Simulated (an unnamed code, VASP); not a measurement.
# BiTeBr: VASP beside the unnamed code, part 2 of 2

Wanted: the spread between two codes on one cell, functional and k mesh. The cell is taken from a series of VASP runs on this material, whose earlier steps may have relaxed, scaled or displaced it; both programs get it as it stands.

VASP 6.6.1 and the unnamed code.

So far. Step 4 (Side by side): The walks stopped with 0.01 GPa left in the unnamed code and 0.01 GPa in VASP; each walk ends within a tolerance, so the volume difference is uncertain by about these residues over the bulk modulus, most in soft cells.

## 5. VASP: relaxation of cell and atoms, PBEsol, spin-orbit coupling

Level of this step: PBEsol, spin-orbit coupling; plane waves and PAW (Bi_d, Te, Br) (VASP).

The relaxed volume is the usual yardstick between codes: its relative difference is about their pressure difference at one cell divided by the bulk modulus. The cell compared in this pair holds 102.24 Å³, against 97.84 Å³ for the pair before.

Contents of INCAR:

```
SYSTEM = BiTeBr
PREC = Accurate
ENCUT = 450
EDIFF = 1E-06
NELM = 100
ISMEAR = 0
SIGMA = 0.03
LREAL = .FALSE.
ALGO = Normal
GGA = PS
LNONCOLLINEAR = .TRUE.
MAGMOM = 0 0 0 0 0 0 0 0 0
NBANDS = 40
GGA_COMPAT = .FALSE.
LASPH = .TRUE.
LSORBIT = .TRUE.
LORBIT = 11
LWAVE = .FALSE.
LCHARG = .FALSE.
KPAR = 16
IBRION = 2
NSW = 50
ISIF = 3
EDIFFG = -0.006
```

Contents of POSCAR:

```
BiTeBr
1.0
    4.2744480075      0.0000000000      0.0000000000
   -2.1372240038      3.7017805616      0.0000000000
    0.0000000000      0.0000000000      6.4615838157
Bi Te Br
1 1 1
Direct
    0.0000000000      0.0000000000      0.0072993666
    0.3333333333      0.6666666667      0.2769934373
    0.6666666667      0.3333333333      0.7157071961
```

Contents of KPOINTS:

```
Automatic mesh
0
Gamma
6 6 4
0 0 0
```

PAW data sets: Bi_d, Te and Br (PBE family, release 64).

Run with:

```bash
$ mpirun -np 16 vasp_ncl
```

Numbers of over 12 decimals in the logs are rounded to 6 here.

The program printed:

```text
[banner, memory and clock lines left out]
running   16 mpi-ranks, on    1 nodes
[...]
[... a notice as in an earlier step ...]

|                                                                             |
|               ----> ADVICE to this user running VASP <----                  |
|                                                                             |
|     You enforced a specific xc type in the INCAR file but a different       |
|     [... a line on the potential file left out ...]
|     I HOPE YOU KNOW WHAT YOU ARE DOING!                                     |
|                                                                             |

 LDA part: xc-table for (Slater+PW92), standard interpolation
 POSCAR, INCAR and KPOINTS ok, starting setup
[...]
entering main loop
       N       E                     dE             d eps       ncg     rms          rms(c)
DAV:   1     0.248159254538E+03    0.24816E+03   -0.11531E+04  3200   0.120E+03
DAV:   2     0.173193647965E+02   -0.23084E+03   -0.22223E+03  3496   0.326E+02
[...]
DAV:  12    -0.118906544843E+02   -0.94628E-05   -0.14577E-05  3360   0.225E-02    0.164E-02
DAV:  13    -0.118906581549E+02   -0.36707E-05   -0.61939E-06  3520   0.165E-02    0.317E-03
DAV:  14    -0.118906581703E+02   -0.15380E-07   -0.30779E-07  2536   0.530E-03
   1 F= -.11890658E+02 E0= -.11890658E+02  d E =-.118907E+02  mag=     0.0000    -0.0000    -0.0000
[... from here on, the cycles between the ionic steps are left out ...]
   2 F= -.11890662E+02 E0= -.11890662E+02  d E =-.425059E-05  mag=    -0.0000     0.0000    -0.0000
   3 F= -.11890576E+02 E0= -.11890576E+02  d E =0.818704E-04  mag=    -0.0000    -0.0000     0.0000
   4 F= -.11890642E+02 E0= -.11890642E+02  d E =0.164570E-04  mag=     0.0000    -0.0000     0.0000
   5 F= -.11890659E+02 E0= -.11890659E+02  d E =-.754867E-06  mag=     0.0000     0.0000     0.0000
   6 F= -.11890661E+02 E0= -.11890661E+02  d E =-.264121E-05  mag=     0.0000     0.0000    -0.0000
   7 F= -.11890661E+02 E0= -.11890661E+02  d E =-.310392E-05  mag=    -0.0000     0.0000    -0.0000
   8 F= -.11890661E+02 E0= -.11890661E+02  d E =0.309040E-06  mag=     0.0000     0.0000    -0.0000
 trial-energy change:    0.000000  1 .order   -0.000008   -0.000013   -0.000003
 step:   0.8987(harm=  0.8987)  dis= 0.00026  next Energy=   -11.890670 (dE=-0.867E-05)
 reached required accuracy - stopping structural energy minimisation
```

Hardware: 16 MPI ranks of AMD EPYC 7R43 (Zen 3), shared host.

Parts of OUTCAR (step 5):

```text
  Total       -0.0073308     -0.0073308     -0.0037993      0.0000000      0.0000000      0.0000000
  in kB       -0.1148563     -0.1148563     -0.0595271      0.0000000      0.0000000      0.0000000
  external PRESSURE =      -0.0964133 kB  Pullay stress =       0.0000000 kB

 POSITION                                       TOTAL-FORCE (eV/Angst)
 -----------------------------------------------------------------------------------
     -0.00000      0.00000      0.04756         0.000000     -0.000000     -0.001396
     -0.00000      2.46789      1.78985        -0.000000      0.000000      0.002484
      2.13726      1.23395      4.62509         0.000000     -0.000000     -0.001089
 -----------------------------------------------------------------------------------
    total drift:                                0.000000      0.000000     -0.001746

  FREE ENERGIE OF THE ION-ELECTRON SYSTEM (eV)
  ---------------------------------------------------
  free  energy   TOTEN  =       -11.8906609652 eV

  energy  without entropy=      -11.8906609652  energy(sigma->0) =      -11.89066097

 magnetization (x)
# of ion       s       p       d       tot
------------------------------------------
    1        0.000   0.000   0.000   0.000
    2        0.000   0.000  -0.000   0.000
    3        0.000   0.000  -0.000  -0.000
--------------------------------------------------
tot          0.000   0.000  -0.000   0.000

 magnetization (y)
# of ion       s       p       d       tot
------------------------------------------
    1        0.000   0.000   0.000   0.000
    2        0.000   0.000   0.000   0.000
    3        0.000   0.000   0.000   0.000
--------------------------------------------------
tot          0.000   0.000   0.000   0.000

 magnetization (z)
# of ion       s       p       d       tot
------------------------------------------
    1        0.000   0.000  -0.000   0.000
    2        0.000   0.000  -0.000  -0.000
    3        0.000  -0.000   0.000  -0.000
--------------------------------------------------
tot          0.000   0.000  -0.000   0.000

[... 1 part as in an earlier step ...]

[... 3 further parts left out ...]
[key lines of the parts left out:]
E-fermi :   4.0585
```

VASP adds spin-orbit coupling inside the spheres on scalar-relativistic partial waves, which describe the 6p1/2 states imperfectly, so such gaps can be off by a tenth of an eV or more.

## 6. The unnamed code: relaxation of cell and atoms, PBEsol, spin-orbit coupling

The same cell, functional, mesh and smearing now go to the unnamed code, which takes its cutoff from its data sets.

The cell is taken from a series of VASP runs on this material, whose earlier steps may have relaxed, scaled or displaced it; both programs get it as it stands.

Contents of input.yaml:

```yaml
crystal:
  lattice:
    - [4.2744480075, 0.0, 0.0]
    - [-2.1372240038, 3.7017805616, 0.0]
    - [0.0, 0.0, 6.4615838157]
  atoms:
    - { symbol: Bi, position: [0.0, 0.0, 0.0072993666] }
    - { symbol: Te, position: [0.3333333333, 0.6666666667, 0.2769934373] }
    - { symbol: Br, position: [0.6666666667, 0.3333333333, 0.7157071961] }
hamiltonian:
  xc: pbesol
  pseudopotentials: { kind: paw_fr }
magnetization:
  noncollinear: true
  spin_orbit: true
kpoints:
  mp_grid: { grid: [6, 6, 4] }
scf:
  occupations: { method: gaussian, width: 0.03 }
relax:
  f_tol: 0.01
  max_steps: 60
  cell: { stress_tol: 0.05 }
output:
  forces: true
  stress: true
```

Run with:

```bash
$ dft run input.yaml --threads 4 --pin off --max-ram 9216MiB --backend cpu --events-out ev --progress --plain --runs-dir out
```

The program printed:

```text
[...]
non-collinear run that drives no moment, with spin-orbit: no starting moment large enough to seed its density (crystal.atoms[].spin), no starting occupations that ask for one, no magnetisation constraint and no magnetic field, so the semilocal B_xc is pinned to zero
Crystal: 3 atoms, lattice volume = 102.242 Å³
[...]
--- Relaxed structure (3 steps of the walk, 3 accepted, 1 SCFs on fresh bases) ---
[...]
cell:  # Å, volume = 102.1685 Å³
    - [4.275014, 2.8871333047116408e-11, 0]
    - [-2.137507, 3.702271, 0]
    - [0, 0, 6.455226]
  atoms:
    - { symbol: Bi, position: [0, 0, 0.00796911] }
    - { symbol: Te, position: [0.333333, 0.666667, 0.277495] }
    - { symbol: Br, position: [0.666667, 0.333333, 0.714535] }
[key lines of the parts left out:]
SCF converged after 7 iterations
Magnetization: |M| = 0.0000 μB,  M = (+0.0000, +0.0000, +0.0000) μB
Free energy (F): -21925.116170 eV
Fermi energy:    6.777270 eV
P = ⅓ Tr σ = -0.0076 GPa (-0.076 kbar)
```

It took 27 s on 4 threads of Arm Neoverse V1, shared host; peak memory 0.86 GiB; 1.7 min of CPU time.

## 7. Differences

What differs besides the data sets and the points named for the pairs above, as far as they apply: spin-orbit coupling enters by fully relativistic files in the unnamed code and inside the spheres in VASP; the data sets hold 38 valence electrons in the unnamed code (fully relativistic PAW (standard-fr) files) and 28 in VASP; the unnamed code makes its cores anew for this functional, VASP keeps those of its PBE data sets. Total energies have different zeros and are not compared.

Both answers:

| quantity | unnamed code | VASP | difference |
| --- | --- | --- | --- |
| volume (Å³) | 102.17 | 102.26 | -0.09 % |
| edge a after relaxation, in the typed setting (Å) | 4.275 | 4.274 | +0.01 % |
| edge c after relaxation, in the typed setting (Å) | 6.455 | 6.463 | -0.11 % |

The walks stopped with -0.01 GPa left in the unnamed code and -0.01 GPa in VASP; each walk ends within a tolerance, so the volume difference is uncertain by about these residues over the bulk modulus, most in soft cells.

## 8. Summary of results

| Quantity | Value |
| --- | --- |
| difference in volume (relaxation of cell and atoms, LDA) | -0.16 % |
| difference in edge c after relaxation, in the typed setting (relaxation of cell and atoms, PBEsol, spin-orbit coupling) | -0.11 % |

In words: The difference in volume is -0.16 % (relaxation of cell and atoms, LDA), within the 1.2 % picked in this series as the mark of a large difference, as far as the stopping tolerances let one tell. How closely two codes agree says nothing of how well the functional describes the real material.

[Lines on the potential files, build, host, timing and source positions are cut from VASP's logs without a mark.]

[Logs are printed without paths, hosts, clocks, repeated set-up lines and the standing remarks that a program may print on its own settings, such as how far it seeks lower states.]

[Hosts, paths, dates, database ids (printed as entryN), source tags and the programs' standing remarks are cut or masked in the printed files.]
